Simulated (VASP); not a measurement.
# Cd2SeS (P3m1) in VASP: further runs

One crystal, Cd2SeS, is run at these levels: PBEsol; tasks: evGW0 quasiparticle levels, Born charges and dielectric tensor, phonons.

All numbers are computed with VASP 6.6.1; they aren't measurements. Logs are shortened: lines on timing, memory, paths and dates and some standing lists are left out, and cuts for length are marked.

### Step 1. Starting point

The structure is trigonal, space group P3m1 (No. 156). Conventional cell: a = 4.298 Å, b = 4.298 Å, c = 7.008 Å, α = 90.00°, β = 90.00°, γ = 120.00°. Around Cd (site symmetry 3m) lie 3 S at 2.60 Å and 1 Se at 2.69 Å. Cd (site symmetry 3m) is surrounded by 1 S at 2.58 Å and 3 Se at 2.66 Å. Around Se (site symmetry 3m) lie 4 Cd at 2.66 to 2.69 Å. S (site symmetry 3m) has 4 Cd at 2.58 to 2.60 Å as nearest neighbours.

The cell comes from a database or a generator and needn't be the stable form of this composition.

### Step 2. EvGW0 quasiparticle levels, PBEsol

POSCAR reads:

```
Cd2SeS
1.0
    4.2976524075      0.0000000000      0.0000000000
   -2.1488262038      3.7218761616      0.0000000000
    0.0000000000      0.0000000000      7.0078730001
Cd Se S
2 1 1
Direct
    0.3333333333      0.6666666667      0.0096440000
    0.0000000000      0.0000000000      0.4902270000
    0.3333333333      0.6666666667      0.6257460000
    0.0000000000      0.0000000000      0.1223820000
```

INCAR.step1 reads:

```
  PREC = Accurate
  ENCUT = 500
  EDIFF = 1E-8
  ISMEAR = 0
  SIGMA = 0.01
  LREAL = F
  LASPH = T
  NELM = 80
  ALGO = Normal
  LWAVE = T
  LCHARG = F
  GGA = PS
  KPAR = 4
```

INCAR.step2 reads:

```
  PREC = Accurate
  ENCUT = 500
  EDIFF = 1E-8
  ISMEAR = 0
  SIGMA = 0.01
  LREAL = F
  LASPH = T
  NELM = 1
  ALGO = Exact
  LWAVE = T
  LCHARG = F
  GGA = PS
  NBANDS = 352
  LOPTICS = T
  ISTART = 1
  KPAR = 4
```

INCAR.step3 reads:

```
  PREC = Accurate
  ENCUT = 500
  EDIFF = 1E-8
  ISMEAR = 0
  SIGMA = 0.01
  LREAL = F
  LASPH = T
  ALGO = EVGW0
  LWAVE = F
  LCHARG = F
  GGA = PS
  NELMGW = 4
  NBANDS = 352
  ENCUTGW = 120
  NOMEGA = 50
  PRECFOCK = Fast
  ISTART = 1
  NBANDSGW = 26
  KPAR = 4
```

KPOINTS reads:

```
regular mesh
0
Gamma
  4 4 2
```

Potentials or basis: VASP PAW PBE potentials, release 64 (Cd_GW, Se_GW, S_GW).

Run with:

```bash
> cat potpaw_PBE.64/Cd_GW/POTCAR potpaw_PBE.64/Se_GW/POTCAR potpaw_PBE.64/S_GW/POTCAR > POTCAR
> cp INCAR.step1 INCAR
> mpirun -np 4 vasp_std > vasp.out
> cp INCAR.step2 INCAR
> mpirun -np 4 vasp_std > vasp.out
> cp INCAR.step3 INCAR
> mpirun -np 4 vasp_std > vasp.out
```

OUTCAR:

```text
PREC = Accurate
   ENCUT = 500
   EDIFF = 1E-8
   ISMEAR = 0
   LREAL = F
   LASPH = T
   GGA = PS
   NELMGW = 4
   ENCUTGW = 120
   PRECFOCK = Fast
   ISTART = 1

 ion  position               nearest neighbor table
   1  0.333  0.667  0.010-   4 2.60   4 2.60   4 2.60   3 2.69
   2  0.000  0.000  0.490-   4 2.58   3 2.66   3 2.66   3 2.66
   3  0.333  0.667  0.626-   2 2.66   2 2.66   2 2.66   1 2.69
   4  0.000  0.000  0.122-   2 2.58   1 2.60   1 2.60   1 2.60

  LATTYP: Found a hexagonal cell.
 ALAT       =     4.2976524075
 C/A-ratio  =     1.6306281513

  Lattice vectors:

 A1 = (   4.2976524075,   0.0000000000,   0.0000000000)
 A2 = (  -2.1488262038,   3.7218761616,   0.0000000000)
 A3 = (   0.0000000000,   0.0000000000,   7.0078730001)

Analysis of symmetry for initial positions (statically):
=====================================================================
 Subroutine PRICEL returns:
 Original cell was already a primitive cell.

 Routine SETGRP: Setting up the symmetry group for a
 hexagonal supercell.

 Subroutine GETGRP returns: Found  6 space group operations
 (whereof  6 operations were pure point group operations)
 out of a pool of 24 trial point group operations.

The static configuration has the point symmetry C_3v.

Analysis of symmetry for dynamics (positions and initial velocities):
=====================================================================
 Subroutine PRICEL returns:
 Original cell was already a primitive cell.

 Routine SETGRP: Setting up the symmetry group for a
 hexagonal supercell.

 Subroutine GETGRP returns: Found  6 space group operations
 (whereof  6 operations were pure point group operations)
 out of a pool of 24 trial point group operations.

The dynamic configuration has the point symmetry C_3v.

 Subroutine INISYM returns: Found  6 space group operations
 (whereof  6 operations are pure point group operations),
 and found     1 'primitive' translations

----------------------------------------------------------------------------------------

                                     Primitive cell

  volume of cell :     112.0932

  direct lattice vectors                    reciprocal lattice vectors
     4.297652408  0.000000000  0.000000000     0.232685174  0.134340848  0.000000000
    -2.148826204  3.721876162  0.000000000     0.000000000  0.268681696  0.000000000
     0.000000000  0.000000000  7.007873000     0.000000000  0.000000000  0.142696650

  length of vectors
     4.297652408  4.297652408  7.007873000     0.268681696  0.268681696  0.142696650

  position of ions in fractional coordinates (direct lattice)
     0.333333333  0.666666667  0.009644000
     0.000000000  0.000000000  0.490227000
     0.333333333  0.666666667  0.625746000
     0.000000000  0.000000000  0.122382000

  ion indices of the primitive-cell ions
   primitive index   ion index
                 1           1
                 2           2
                 3           3
                 4           4

----------------------------------------------------------------------------------------

 KPOINTS: regular mesh

Automatic generation of k-mesh.
 Grid dimensions read from file:
 generate k-points for:    4    4    2

 Generating k-lattice:

  Cartesian coordinates                     Fractional coordinates (reciprocal lattice)
     0.058171294  0.033585212  0.000000000     0.250000000 -0.000000000  0.000000000
     0.000000000  0.067170424  0.000000000     0.000000000  0.250000000  0.000000000
     0.000000000  0.000000000  0.071348325     0.000000000  0.000000000  0.500000000

  Length of vectors
     0.067170424  0.067170424  0.071348325

  Shift w.r.t. Gamma in fractional coordinates (k-lattice)
     0.000000000  0.000000000  0.000000000

 Subroutine IBZKPT returns following result:
 ===========================================

 Found      8 irreducible k-points:

 Following reciprocal coordinates:
            Coordinates               Weight
  0.000000  0.000000  0.000000      1.000000
  0.250000  0.000000  0.000000      6.000000
  0.500000  0.000000  0.000000      3.000000
  0.250000  0.250000  0.000000      6.000000
  0.000000  0.000000  0.500000      1.000000
  0.250000  0.000000  0.500000      6.000000
  0.500000  0.000000  0.500000      3.000000
  0.250000  0.250000  0.500000      6.000000
   k-points           NKPTS =      8   k-points in BZ     NKDIM =     32   number of bands    NBANDS=    352
   number of dos      NEDOS =    301   number of ions     NIONS =      4
   total plane-waves  NPLWV =  55296
   dimension x,y,z NGX =    32 NGY =   32 NGZ =   54
   dimension x,y,z NGXF=    64 NGYF=   64 NGZF=  108
   ions per type =               2   1   1
   NGX,Y,Z   is equivalent  to a cutoff of  12.38, 12.38, 12.81 a.u.
   NGXF,Y,Z  is equivalent  to a cutoff of  24.76, 24.76, 25.62 a.u.
 SYSTEM =  unknown system
   PREC   = accura    normal or accurate (medium, high low for compatibility)
   ISTART =      1    job   : 0-new  1-cont  2-samecut
   ICHARG =      0    charge: 1-file 2-atom 10-const
   ISPIN  =      1    spin polarized calculation?
   LNONCOLLINEAR =      F non collinear calculations
   LSORBIT =      F    spin-orbit coupling
   LASPH  =      T    aspherical Exc in radial PAW
   ENCUT  =  500.0 eV  36.75 Ry    6.06 a.u.   7.84  7.84 12.78*2*pi/ulx,y,z
   NELM   =     60;   NELMIN=  2; NELMDL=  0     # of ELM steps
   EDIFF  = 0.1E-07   stopping-criterion for ELM
   LREAL  =      F    real-space projection
   EDIFFG = 0.1E-06   stopping-criterion for IOM
   NSW    =      0    number of steps for IOM
   IBRION =     -1    ionic relax: 0-MD 1-quasi-New 2-CG
   NFREE  =      0    steps in history (QN), initial steepest desc. (CG)
   ISIF   =      0    stress and relaxation
   ISYM   =      3    0-nonsym 1-usesym 2-fastsym
   POTIM  = 0.5000    time-step for ionic-motion
   TEBEG  =    0.0;   TEEND  =   0.0 temperature during run
   PSTRESS=    0.0 pullay stress
   NELECT =      36.0000    total number of electrons
   NUPDOWN=      -1.0000    fix difference up-down
   EMIN   =  10.00;   EMAX   =-10.00  energy-range for DOS
   EFERMI =   0.00;   METHOD = LEGACY
   ISMEAR =     0;   SIGMA  =   0.01  broadening in eV -4-tet -1-fermi 0-gaus
   EFERMI_NEDOS =   21; number of points for ismear=-14 and -15
   IALGO  =     38    algorithm
   IMIX   =      4    mixing-type and parameters
     AMIX     =   0.40;   BMIX     =  1.00
     AMIX_MAG =   1.60;   BMIX_MAG =  1.00
  volume/ion in A,a.u.               =      28.02       189.11
  Fermi-wavevector in a.u.,A,eV,Ry     =   1.121112  2.118595 17.101070  1.256893
  Thomas-Fermi vector in A             =   2.257764
   LORBIT       =      0    0 simple, 1 ext, 2 COOP (PROOUT), +10 PAW based schemes
   GGA     = PS    functional components
   LHFCALC =     T    Hartree Fock is set to
   PRECFOCK=fast      Normal, Fast or Accurate (Low or Medium for compatibility)
   ENCUT4O =  -1.0   cutoff for four orbital integrals eV
   NKREDX  =     1    reduce k-point grid by
   NKREDY  =     1    reduce k-point grid by
   NKREDZ  =     1    reduce k-point grid by
   AEXX    =    1.0000 exact exchange contribution
   HFSCREEN=    0.0000 screening length (either q_TF or 0.3 A-1)
   HFSCREENC=   0.0000 screening length for correlation (either q_TF or 0.3 A-1)
   ENCUTFOCK=  -1.0 apply spherical cutoff to Coloumb kernel
   IVDW    =     0    specifies the selected vdW correction
   LEPSILON=     F    determine dielectric tensor
   LRPA    =     F    only Hartree local field effects (RPA)
   LRPAFORCE           =     F    calculate RPA forces
   ENCUTGW             = 120.0    cutoff for response function in eV
   ENCUTGWSOFT         =  96.0    soft cutoff for Coulomb kernel in GW response function in eV
   ENCUTLF             =  -1.0    cutoff for local field effects
   NELMGW              =     4    number of iterations in solving QP/BSE equation
   NELMHF              =     1    number of iterations in the inner HF iteration
   NKREDLFX            =     1    NKREDLFY  =   1   NKREDLFZ  =   1
 non-spin polarized calculation
 Gauss-broadening in eV      SIGMA  =   0.01
  energy-cutoff  :      500.00
  volume of cell :      112.09
 maximum number of plane-waves:      2864
 NGX is ok and might be reduce to    32
  NGX = 18; NGY = 18; NGZ = 30
   NGX = 15   NGY = 15   NGZ = 25
 maximum number of plane-waves:       346
 NGX is ok and might be reduce to    18

 QP shifts <psi_nk| G(iteration)W_0 |psi_nk>: iteration 1
 for sc-GW calculations column KS-energies equals QP-energies in previous step
 and V_xc(KS)=  KS-energies - (<T + V_ion + V_H > + <T+V_H+V_ion>^1  + <V_x>^1)

 k-point   1 :       0.0000    0.0000    0.0000
  band No.  KS-energies  QP-energies   sigma(KS)   V_xc(KS)     V^pw_x(r,r')   Z            occupation Imag(sigma)

      1     -10.4485     -10.7491     -13.1189     -12.6244     -20.0155       0.6079       2.0000       0.9708
      2     -10.0619     -10.4170     -13.8345     -13.2603     -20.7854       0.6184       2.0000       0.9489
      3      -5.9198      -7.7335     -17.9240     -15.2148     -22.9519       0.6695       2.0000       0.2365
      4      -5.9198      -7.7335     -17.9240     -15.2148     -22.9519       0.6695       2.0000       0.2365
      5      -5.9037      -7.7216     -17.9108     -15.2018     -22.9327       0.6710       2.0000       0.2291
      6      -5.8021      -7.6307     -17.9740     -15.2570     -22.9847       0.6730       2.0000       0.2286
[... 228 lines left out ...]
     25       9.4583       9.6682      -8.7719      -9.0637      -4.0318       0.7194       0.0000      -0.1789
     26       9.6004       9.7990      -8.7311      -9.0062      -4.0203       0.7217       0.0000      -0.1809

 QP shifts <psi_nk| G(iteration)W_0 |psi_nk>: iteration 2

 k-point   1 :       0.0000    0.0000    0.0000
  band No. old QP-enery  QP-energies   sigma(KS)   T+V_ion+V_H  V^pw_x(r,r')   Z            occupation Imag(sigma)

      1     -10.7491     -10.9322     -13.2270       2.1759     -20.0155       0.6062       2.0000       0.8698
      2     -10.4170     -10.6077     -13.9256       3.1984     -20.7854       0.6147       2.0000       0.8640
      3      -7.7335      -8.2980     -17.8673       9.2949     -22.9519       0.6730       2.0000       0.2121
      4      -7.7335      -8.2980     -17.8673       9.2949     -22.9519       0.6730       2.0000       0.2121
      5      -7.7216      -8.2843     -17.8552       9.2981     -22.9327       0.6735       2.0000       0.2019
      6      -7.6307      -8.1947     -17.9209       9.4549     -22.9847       0.6753       2.0000       0.1972
[... 228 lines left out ...]
     25       9.6682       9.7005      -8.8088      18.5219      -4.0318       0.7184       0.0000      -0.1792
     26       9.7990       9.8286      -8.7666      18.6066      -4.0203       0.7220       0.0000      -0.1811

 QP shifts <psi_nk| G(iteration)W_0 |psi_nk>: iteration 3

 k-point   1 :       0.0000    0.0000    0.0000
  band No. old QP-enery  QP-energies   sigma(KS)   T+V_ion+V_H  V^pw_x(r,r')   Z            occupation Imag(sigma)

      1     -10.9322     -11.0088     -13.2346       2.1759     -20.0155       0.6059       2.0000       0.8622
      2     -10.6077     -10.6872     -13.9350       3.1984     -20.7854       0.6170       2.0000       0.8592
      3      -8.2980      -8.4699     -17.8481       9.2949     -22.9519       0.6735       2.0000       0.2044
      4      -8.2980      -8.4699     -17.8481       9.2949     -22.9519       0.6735       2.0000       0.2044
      5      -8.2843      -8.4551     -17.8362       9.2981     -22.9327       0.6728       2.0000       0.1923
      6      -8.1947      -8.3660     -17.9031       9.4549     -22.9847       0.6757       2.0000       0.1878
[... 228 lines left out ...]
     25       9.7005       9.7048      -8.8155      18.5219      -4.0318       0.7202       0.0000      -0.1797
     26       9.8286       9.8327      -8.7724      18.6066      -4.0203       0.7233       0.0000      -0.1817

 QP shifts <psi_nk| G(iteration)W_0 |psi_nk>: iteration 4

 k-point   1 :       0.0000    0.0000    0.0000
  band No. old QP-enery  QP-energies   sigma(KS)   T+V_ion+V_H  V^pw_x(r,r')   Z            occupation Imag(sigma)

      1     -11.0088     -11.0371     -13.2314       2.1759     -20.0155       0.6058       2.0000       0.8645
      2     -10.6872     -10.7165     -13.9329       3.1984     -20.7854       0.6180       2.0000       0.8621
      3      -8.4699      -8.5221     -17.8423       9.2949     -22.9519       0.6733       2.0000       0.2019
      4      -8.4699      -8.5221     -17.8423       9.2949     -22.9519       0.6733       2.0000       0.2019
      5      -8.4551      -8.5068     -17.8302       9.2981     -22.9327       0.6724       2.0000       0.1893
      6      -8.3660      -8.4182     -17.8981       9.4549     -22.9847       0.6761       2.0000       0.1850
[... 228 lines left out ...]
     25       9.7048       9.7050      -8.8169      18.5219      -4.0318       0.7209       0.0000      -0.1799
     26       9.8327       9.8329      -8.7737      18.6066      -4.0203       0.7234       0.0000      -0.1820
```

Wall time 27 min (4 MPI ranks of Intel Xeon Platinum 8488C (Sapphire Rapids), shared host); peak memory 1.8 GiB.

What came out:

```yaml
Band_gap_on_the_k_mesh_mean-field_level: 0.55 eV, direct
Quasiparticle_gap: 1.46 eV
Least_direct_quasiparticle_gap: 1.46 eV
```

Quasiparticle gap after each update of the energies (eV): 1.26, 1.41, 1.45, 1.46

Caveat: the k mesh is coarse (spacing up to 0.45 Å⁻¹), so the values aren't converged; bands, screening cutoff and mesh are small and nothing is extrapolated, so the quasiparticle values aren't converged.

(Continued in part 2 of 2.)
